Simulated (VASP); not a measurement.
# W3N4 (P4mm) in VASP: a series of runs

Runs on W3N4. Level: PBE. Tasks: single point.

Program: VASP 6.6.1. These are calculated values, not measurements. Logs are shortened: lines on timing, memory, paths and dates and some standing lists are left out, and cuts for length are marked.

### 1 The cell of the first run

The structure is tetragonal, space group P4mm (No. 99). Conventional cell: a = 4.216 Å, b = 4.216 Å, c = 4.216 Å, α = 90.00°, β = 90.00°, γ = 90.00°. Within 2.7 Å of W (site symmetry 4mm) lie 6 N at 2.01 to 2.21 Å. Within 2.8 Å of W (site symmetry 2mm) lie 6 N at 2.11 Å. N (site symmetry 4mm) has 6 W at 2.01 to 2.21 Å within 2.7 Å. N (site symmetry 2mm) has 4 W at 2.11 Å and 12 N at 2.91 to 3.05 Å within 3.1 Å. Within 2.8 Å of N (site symmetry 4mm) lie 4 W at 2.11 Å.

### 2 Single point, PBE (atom 4 (N) moved -0.100 Å along Cartesian [0 0 1])

Input file INCAR:

```
PREC     = Accurate       # precision mode
ENCUT    = 600            # plane-wave cutoff, eV
EDIFF    = 1E-6           # SCF threshold, eV
ISMEAR   = 0              # smearing method
SIGMA    = 0.15           # smearing width, eV
LREAL    = F              # projectors in reciprocal space
LASPH    = T              # aspherical terms in the spheres
NELM     = 120            # most SCF steps
ALGO     = Normal         # electronic algorithm
ISIF     = 2              # what is computed and relaxed
LWAVE    = F              # write WAVECAR
LCHARG   = T              # write CHGCAR
GGA      = PE             # functional
LELF     = T              # ELF
LVHAR    = T            
NBANDS   = 40             # bands
GGA_COMPAT= F
```

Input file KPOINTS:

```
Automatic mesh
0
Gamma
  10 10 10
```

Input file POSCAR:

```
W3N4
1.0
    4.2161367386      0.0000000000      0.0000000000
    0.0000000000      4.2161367386      0.0000000000
    0.0000000000      0.0000000000      4.2161367386
W N
3 4
Direct
    0.5000000000      0.5000000000      0.0000000000
    0.0000000000      0.5000000000      0.5000000000
    0.5000000000      0.0000000000      0.5000000000
    0.5000000000      0.5000000000      0.4762816042
    0.5000000000      0.0000000000      0.0000000000
    0.0000000000      0.5000000000      0.0000000000
    0.0000000000      0.0000000000      0.5000000000
```

Potentials or basis: VASP PAW PBE potentials, release 64 (W_sv, N).

Started as:

```bash
$ cat potpaw_PBE.64/W_sv/POTCAR potpaw_PBE.64/N/POTCAR > POTCAR
$ mpirun -np 1 vasp_std > vasp.out
```

OUTCAR:

```text
PREC = Accurate
   ENCUT = 600
   EDIFF = 1E-6
   ISMEAR = 0
   LREAL = F
   LASPH = T
   NELM = 120
   ISIF = 2
   GGA = PE

 ion  position               nearest neighbor table
   1  0.500  0.500  0.000-   4 2.01   5 2.11   6 2.11   5 2.11   6 2.11   4 2.21   3 2.98   3 2.98
                             3 2.98   2 2.98   3 2.98   2 2.98   2 2.98   2 2.98
   2  0.000  0.500  0.500-   6 2.11   7 2.11   6 2.11   7 2.11   4 2.11   4 2.11   3 2.98   3 2.98
                             1 2.98   1 2.98   3 2.98   1 2.98   1 2.98   3 2.98
   3  0.500  0.000  0.500-   5 2.11   7 2.11   5 2.11   7 2.11   4 2.11   4 2.11   2 2.98   1 2.98
                             2 2.98   1 2.98   1 2.98   2 2.98   1 2.98   2 2.98
   4  0.500  0.500  0.476-   1 2.01   2 2.11   3 2.11   3 2.11   2 2.11   1 2.21
   5  0.500  0.000  0.000-   1 2.11   3 2.11   3 2.11   1 2.11
   6  0.000  0.500  0.000-   1 2.11   2 2.11   2 2.11   1 2.11
   7  0.000  0.000  0.500-   2 2.11   3 2.11   2 2.11   3 2.11

  LATTYP: Found a simple cubic cell.
 ALAT       =     4.2161367386

  Lattice vectors:

 A1 = (   4.2161367386,   0.0000000000,   0.0000000000)
 A2 = (   0.0000000000,   4.2161367386,   0.0000000000)
 A3 = (   0.0000000000,   0.0000000000,   4.2161367386)

Analysis of symmetry for initial positions (statically):
=====================================================================
 Subroutine PRICEL returns:
 Original cell was already a primitive cell.

 Routine SETGRP: Setting up the symmetry group for a
 simple cubic supercell.

 Subroutine GETGRP returns: Found  8 space group operations
 (whereof  8 operations were pure point group operations)
 out of a pool of 48 trial point group operations.

The static configuration has the point symmetry C_4v.

Analysis of symmetry for dynamics (positions and initial velocities):
=====================================================================
 Subroutine PRICEL returns:
 Original cell was already a primitive cell.

 Routine SETGRP: Setting up the symmetry group for a
 simple cubic supercell.

 Subroutine GETGRP returns: Found  8 space group operations
 (whereof  8 operations were pure point group operations)
 out of a pool of 48 trial point group operations.

The dynamic configuration has the point symmetry C_4v.

 Subroutine INISYM returns: Found  8 space group operations
 (whereof  8 operations are pure point group operations),
 and found     1 'primitive' translations

----------------------------------------------------------------------------------------

                                     Primitive cell

  volume of cell :      74.9452

  direct lattice vectors                    reciprocal lattice vectors
     4.216136739  0.000000000  0.000000000     0.237183958  0.000000000  0.000000000
     0.000000000  4.216136739  0.000000000     0.000000000  0.237183958  0.000000000
     0.000000000  0.000000000  4.216136739     0.000000000  0.000000000  0.237183958

  length of vectors
     4.216136739  4.216136739  4.216136739     0.237183958  0.237183958  0.237183958

  position of ions in fractional coordinates (direct lattice)
     0.500000000  0.500000000  0.000000000
     0.000000000  0.500000000  0.500000000
     0.500000000  0.000000000  0.500000000
     0.500000000  0.500000000  0.476281604
     0.500000000  0.000000000  0.000000000
     0.000000000  0.500000000  0.000000000
     0.000000000  0.000000000  0.500000000

  ion indices of the primitive-cell ions
   primitive index   ion index
                 1           1
                 2           2
                 3           3
                 4           4
                 5           5
                 6           6
                 7           7

----------------------------------------------------------------------------------------

 KPOINTS: Automatic mesh

Automatic generation of k-mesh.
 Grid dimensions read from file:
 generate k-points for:   10   10   10

 Generating k-lattice:

  Cartesian coordinates                     Fractional coordinates (reciprocal lattice)
     0.023718396  0.000000000  0.000000000     0.100000000  0.000000000  0.000000000
     0.000000000  0.023718396  0.000000000     0.000000000  0.100000000  0.000000000
     0.000000000  0.000000000  0.023718396     0.000000000  0.000000000  0.100000000

  Length of vectors
     0.023718396  0.023718396  0.023718396

  Shift w.r.t. Gamma in fractional coordinates (k-lattice)
     0.000000000  0.000000000  0.000000000

 Subroutine IBZKPT returns following result:
 ===========================================

 Found    126 irreducible k-points:

 Following reciprocal coordinates:
            Coordinates               Weight
  0.000000  0.000000  0.000000      1.000000
  0.100000  0.000000  0.000000      4.000000
  0.000000  0.000000  0.100000      2.000000
  0.200000  0.000000  0.000000      4.000000
  0.000000  0.000000  0.200000      2.000000
  0.300000  0.000000  0.000000      4.000000
[... 16 lines left out ...]
  0.500000  0.100000  0.000000      4.000000
  0.000000  0.500000  0.100000      4.000000
 [... further k-points ...]
   k-points           NKPTS =    126   k-points in BZ     NKDIM =    126   number of bands    NBANDS=     40
   number of dos      NEDOS =    301   number of ions     NIONS =      7
   total plane-waves  NPLWV =  46656
   dimension x,y,z NGX =    36 NGY =   36 NGZ =   36
   dimension x,y,z NGXF=    72 NGYF=   72 NGZF=   72
   ions per type =               3   4
   NGX,Y,Z   is equivalent  to a cutoff of  14.20, 14.20, 14.20 a.u.
   NGXF,Y,Z  is equivalent  to a cutoff of  28.39, 28.39, 28.39 a.u.
 SYSTEM =  unknown system
   PREC   = accura    normal or accurate (medium, high low for compatibility)
   ISTART =      0    job   : 0-new  1-cont  2-samecut
   ICHARG =      2    charge: 1-file 2-atom 10-const
   ISPIN  =      1    spin polarized calculation?
   LNONCOLLINEAR =      F non collinear calculations
   LSORBIT =      F    spin-orbit coupling
   LASPH  =      T    aspherical Exc in radial PAW
   ENCUT  =  600.0 eV  44.10 Ry    6.64 a.u.   8.42  8.42  8.42*2*pi/ulx,y,z
   NELM   =    120;   NELMIN=  2; NELMDL= -5     # of ELM steps
   EDIFF  = 0.1E-05   stopping-criterion for ELM
   LREAL  =      F    real-space projection
   EDIFFG = 0.1E-04   stopping-criterion for IOM
   NSW    =      0    number of steps for IOM
   IBRION =     -1    ionic relax: 0-MD 1-quasi-New 2-CG
   NFREE  =      0    steps in history (QN), initial steepest desc. (CG)
   ISIF   =      2    stress and relaxation
   ISYM   =      2    0-nonsym 1-usesym 2-fastsym
   POTIM  = 0.5000    time-step for ionic-motion
   TEBEG  =    0.0;   TEEND  =   0.0 temperature during run
   PSTRESS=    0.0 pullay stress
   NELECT =      62.0000    total number of electrons
   NUPDOWN=      -1.0000    fix difference up-down
   EMIN   =  10.00;   EMAX   =-10.00  energy-range for DOS
   EFERMI =   0.00;   METHOD = LEGACY
   ISMEAR =     0;   SIGMA  =   0.15  broadening in eV -4-tet -1-fermi 0-gaus
   EFERMI_NEDOS =   21; number of points for ismear=-14 and -15
   IALGO  =     38    algorithm
   IMIX   =      4    mixing-type and parameters
     AMIX     =   0.40;   BMIX     =  1.00
     AMIX_MAG =   1.60;   BMIX_MAG =  1.00
  volume/ion in A,a.u.               =      10.71        72.25
  Fermi-wavevector in a.u.,A,eV,Ry     =   1.536824  2.904176 32.134607  2.361827
  Thomas-Fermi vector in A             =   2.643418
   LORBIT       =      0    0 simple, 1 ext, 2 COOP (PROOUT), +10 PAW based schemes
   GGA     = PE    functional components
   LHFCALC =     F    Hartree Fock is set to
   AEXX    =    0.0000 exact exchange contribution
   IVDW    =     0    specifies the selected vdW correction
   LEPSILON=     F    determine dielectric tensor
   LRPA    =     F    only Hartree local field effects (RPA)
 non-spin polarized calculation
 Gauss-broadening in eV      SIGMA  =   0.15
  energy-cutoff  :      600.00
  volume of cell :       74.95
 maximum number of plane-waves:      2518
 NGX is ok and might be reduce to    36
   NGX = 17   NGY = 17   NGZ = 17

 number of electron      62.0000014 magnetization

 Free energy of the ion-electron system (eV)
  ---------------------------------------------------
  ext. energy  EPLUGINS =         0.00000000
  ---------------------------------------------------
  free energy    TOTEN  =       -72.59565884 eV

  energy without entropy =      -72.56480894  energy(sigma->0) =      -72.58023389

 E-fermi :  10.5434     XC(G=0): -12.9968

 val. band max:       10.5423051903   @ k =   0.1000   0.5000   0.4000
 cond. band min:      10.5513490135   @ k =   0.0000   0.0000   0.4000
 fundamental gap:      0.0090438232
 Fermi energy:        10.5433836037

 k-point     1 :       0.0000    0.0000    0.0000
  band No.  band energies     occupation
      1     -65.2166      2.00000
      2     -65.1561      2.00000
      3     -65.1467      2.00000
      4     -29.8176      2.00000
      5     -29.7979      2.00000
      6     -29.7979      2.00000
[... 32 lines left out ...]
     39      13.1856      0.00000
     40      13.1886      0.00000

 k-point     2 :       0.1000    0.0000    0.0000
  band No.  band energies     occupation
      1     -65.2154      2.00000
      2     -65.1563      2.00000
      3     -65.1477      2.00000
      4     -29.8118      2.00000
      5     -29.7912      2.00000
      6     -29.7872      2.00000
[... 32 lines left out ...]
     39      13.1240      0.00000
     40      13.1864      0.00000

 k-point     3 :       0.0000    0.0000    0.1000
  band No.  band energies     occupation
      1     -65.2152      2.00000
      2     -65.1575      2.00000
      3     -65.1467      2.00000
      4     -29.8080      2.00000
      5     -29.7912      2.00000
      6     -29.7912      2.00000
[... 853 lines left out ...]
  band No.  band energies     occupation
      1     -65.1973      2.00000
      2     -65.1679      2.00000
      3     -65.1538      2.00000
      4     -29.7637      2.00000
      5     -29.7299      2.00000
      6     -29.5914      2.00000
[... 32 lines left out ...]
     39      13.2547      0.00000
     40      13.8605      0.00000

 k-point    24 :       0.0000    0.5000    0.1000
  band No.  band energies     occupation
      1     -65.1973      2.00000
      2     -65.1679      2.00000
      3     -65.1538      2.00000
      4     -29.7804      2.00000
      5     -29.7091      2.00000
      6     -29.5947      2.00000
[... 32 lines left out ...]
     39      13.2514      0.00000
     40      13.8609      0.00000

 [... further k-points ...]

------------------------ aborting loop because EDIFF is reached ----------------------------------------

  FORCE on cell =-STRESS in cart. coord.  units (eV):
  Direction    XX          YY          ZZ          XY          YZ          ZX
  --------------------------------------------------------------------------------------
  -------------------------------------------------------------------------------------
  Total        0.2180402      0.2180402      1.8518427      0.0000000      0.0000000      0.0000000
  in kB        4.6612575      4.6612575     39.5886428      0.0000000      0.0000000      0.0000000
  external PRESSURE =      16.3037193 kB  Pullay stress =       0.0000000 kB

 VOLUME and BASIS-vectors are now :
 -----------------------------------------------------------------------------
  energy-cutoff  :      600.00
  volume of cell :       74.95
      direct lattice vectors                 reciprocal lattice vectors
     4.216136739  0.000000000  0.000000000     0.237183958  0.000000000  0.000000000
     0.000000000  4.216136739  0.000000000     0.000000000  0.237183958  0.000000000
     0.000000000  0.000000000  4.216136739     0.000000000  0.000000000  0.237183958

 POSITION                                       TOTAL-FORCE (eV/Angst)
 -----------------------------------------------------------------------------------
      2.10807      2.10807      0.00000         0.000000     -0.000000     -1.739633
      0.00000      2.10807      2.10807         0.000000      0.000000      0.650827
      2.10807      0.00000      2.10807        -0.000000      0.000000      0.650827
      2.10807      2.10807      2.00807         0.000000      0.000000      0.487683
      2.10807      0.00000      0.00000         0.000000      0.000000     -0.006432
      0.00000      2.10807      0.00000         0.000000      0.000000     -0.006432
      0.00000      0.00000      2.10807         0.000000      0.000000     -0.036842
 -----------------------------------------------------------------------------------
    total drift:                                0.000000      0.000000     -0.000193

  FREE ENERGIE OF THE ION-ELECTRON SYSTEM (eV)
  ---------------------------------------------------
  free  energy   TOTEN  =       -72.5956588352 eV

  energy  without entropy=      -72.5648089429  energy(sigma->0) =      -72.58023389
```

It took 13 min on 1 thread of Oxide Virtual Turin-like, shared host; peak memory 0.42 GiB.

Results:

| Property | Result |
| --- | --- |
| Free energy | -72.5957 eV |
| Pressure | 1.6 GPa |
| Largest force | 1.740 eV/Å |
| Band gap on the k mesh | zero (bands 31 and 32 overlap by 2.40 eV) |

Forces on the atoms (eV/Å):
```
W    0.000  0.000 -1.740
W    0.000  0.000  0.651
W    0.000  0.000  0.651
N    0.000  0.000  0.488
N    0.000  0.000 -0.006
N    0.000  0.000 -0.006
N    0.000  0.000 -0.037
```

Caveat: the cell differs from its parent crystal (atom 4 (N) moved -0.100 Å along Cartesian [0 0 1]); spin-orbit coupling is left out, which moves the levels of the heavy elements; forces of over 1 eV/Å act on the atoms, so gaps and moduli don't describe the material at rest.

### 3 Single point, PBE (atom 4 (N) moved +0.080 Å along Cartesian [0 0 1])

Input file INCAR:

```
ALGO = Normal ; EDIFF = 1E-6
ENCUT = 600 ; GGA = PE
GGA_COMPAT = F ; ISIF = 2
ISMEAR = 0 ; LASPH = T
LCHARG = T ; LELF = T
LREAL = F ; LVHAR = T
LWAVE = F ; NBANDS = 40
NELM = 120 ; PREC = Accurate
SIGMA = 0.15
```

Input file KPOINTS:

```
k-points
0
Gamma
  10 10 10
```

Changes to POSCAR since step 2:

```diff
@@ -11,3 +11,3 @@
     0.5000000000      0.0000000000      0.5000000000
-    0.5000000000      0.5000000000      0.4762816042
+    0.5000000000      0.5000000000      0.5189747167
     0.5000000000      0.0000000000      0.0000000000
```

Potentials or basis: VASP PAW PBE potentials, release 64 (W_sv, N).

Started as:

```bash
$ cat potpaw_PBE.64/W_sv/POTCAR potpaw_PBE.64/N/POTCAR > POTCAR
$ mpirun -np 1 vasp_std > vasp.out
```

It took 13 min on 1 thread of Oxide Virtual Turin-like, shared host; peak memory 0.42 GiB.

Results (log left out):

```yaml
Free_energy: -72.6039 eV
Pressure: 1.4 GPa
Largest_force: 1.384 eV/Å
Band_gap_on_the_k_mesh: zero (bands 31 and 32 overlap by 2.39 eV)
```

Forces on the atoms (eV/Å):
```
W    0.000  0.000  1.384
W    0.000  0.000 -0.538
W    0.000  0.000 -0.538
N    0.000  0.000 -0.344
N    0.000  0.000  0.004
N    0.000  0.000  0.004
N    0.000  0.000  0.030
```

Stress tensor (GPa, compression positive):
```
0.69 0.00 0.00
0.00 0.69 0.00
0.00 0.00 2.89
```

Levels at points of the mesh, in eV from the Fermi level:
```csv
k point,band 27,band 28,band 29,band 30,band 31,band 32,band 33,band 34,band 35,band 36
"(0.00, 0.00, 0.00)",-3.36,-3.35,-2.01,-2.00,-2.00,-0.77,-0.76,-0.76,-0.26,-0.18
"(0.50, 0.00, 0.00)",-3.53,-3.50,-3.20,-1.55,-0.40,0.04,0.24,0.25,0.40,1.99
"(0.00, 0.00, 0.50)",-3.52,-3.52,-3.20,-1.56,-0.05,-0.05,0.02,0.37,0.37,2.00
"(0.50, 0.50, 0.00)",-5.42,-1.39,-0.49,0.08,0.35,0.52,0.52,1.26,1.26,2.19
"(0.00, 0.50, 0.50)",-5.41,-1.39,-0.50,0.22,0.35,0.55,0.77,1.22,1.25,2.19
"(0.50, 0.50, 0.50)",-2.70,-2.70,1.10,1.10,1.11,1.60,1.64,1.64,2.56,2.57
```

Caveat: the cell differs from its parent crystal (atom 4 (N) moved +0.080 Å along Cartesian [0 0 1]); spin-orbit coupling is left out, which moves the levels of the heavy elements; forces of over 1 eV/Å act on the atoms, so gaps and moduli don't describe the material at rest.

### 4 Single point, PBE (atom 4 (N) moved -0.060 Å along Cartesian [0 0 1])

Input file INCAR:

```
ALGO = Normal
EDIFF = 1E-6
ENCUT = 600
GGA = PE
GGA_COMPAT = F
ISIF = 2
ISMEAR = 0
LASPH = T
LCHARG = T
LELF = T
LREAL = F
LVHAR = T
LWAVE = F
NBANDS = 40
NELM = 120
PREC = Accurate
SIGMA = 0.15
```

KPOINTS is that of step 3.

Changes to POSCAR since step 3:

```diff
@@ -11,3 +11,3 @@
     0.5000000000      0.0000000000      0.5000000000
-    0.5000000000      0.5000000000      0.5189747167
+    0.5000000000      0.5000000000      0.4857689625
     0.5000000000      0.0000000000      0.0000000000
```

Started as:

```bash
$ cat potpaw_PBE.64/W_sv/POTCAR potpaw_PBE.64/N/POTCAR > POTCAR
$ mpirun -np 1 vasp_std > vasp.out
```

It took 12 min on 1 thread of Oxide Virtual Turin-like, shared host; peak memory 0.41 GiB.

It converged, with:

```yaml
Free_energy: -72.6097 eV
Pressure: 1.3 GPa
Largest_force: 1.040 eV/Å
Band_gap_on_the_k_mesh: zero (bands 31 and 32 overlap by 2.39 eV)
```

Forces in eV/Å, atoms in the order of the input:
```
W    0.000  0.000 -1.040
W    0.000  0.000  0.414
W    0.000  0.000  0.414
N    0.000  0.000  0.235
N    0.000  0.000  0.000
N    0.000  0.000  0.000
N    0.000  0.000 -0.022
```

Stress tensor (GPa, compression positive):
```
0.85 0.00 0.00
0.00 0.85 0.00
0.00 0.00 2.06
```

Levels at points of the mesh, in eV from the Fermi level:
```tsv
k point	band 29	band 30	band 31	band 32	band 33	band 34
(0.00, 0.00, 0.00)	-2.01	-2.01	-2.01	-0.77	-0.77	-0.77
(0.50, 0.00, 0.00)	-3.20	-1.56	-0.30	0.02	0.23	0.24
(0.00, 0.00, 0.50)	-3.21	-1.56	-0.03	-0.03	0.01	0.32
(0.50, 0.50, 0.00)	-0.50	0.19	0.35	0.52	0.52	1.24
(0.00, 0.50, 0.50)	-0.50	0.26	0.35	0.54	0.69	1.22
(0.50, 0.50, 0.50)	1.10	1.10	1.10	1.61	1.63	1.63
```

Caveat: the cell differs from its parent crystal (atom 4 (N) moved -0.060 Å along Cartesian [0 0 1]); spin-orbit coupling is left out, which moves the levels of the heavy elements; forces of over 1 eV/Å act on the atoms, so gaps and moduli don't describe the material at rest.

### 5 The runs side by side

| cell | gap on the mesh (eV) | pressure (GPa) | largest force (eV/Å) |
| --- | --- | --- | --- |
| as given, atomic positions A | none | 1.6 | 1.74 |
| as given, atomic positions B | none | 1.4 | 1.38 |
| as given, atomic positions C | none | 1.3 | 1.04 |

Alike in all rows: task single point; level PBE; potentials or basis VASP PAW PBE potentials, release 64 (W_sv, N); no spin polarisation; k mesh 10 × 10 × 10; cutoff (eV) 600; smearing gaussian 0.15 eV.

Caveats: spin-orbit coupling is left out, which moves the levels of the heavy elements; forces of over 1 eV/Å act on the atoms, so gaps and moduli don't describe the material at rest.

Total energies depend on the potentials used, so only differences within one code and one set of settings carry meaning.
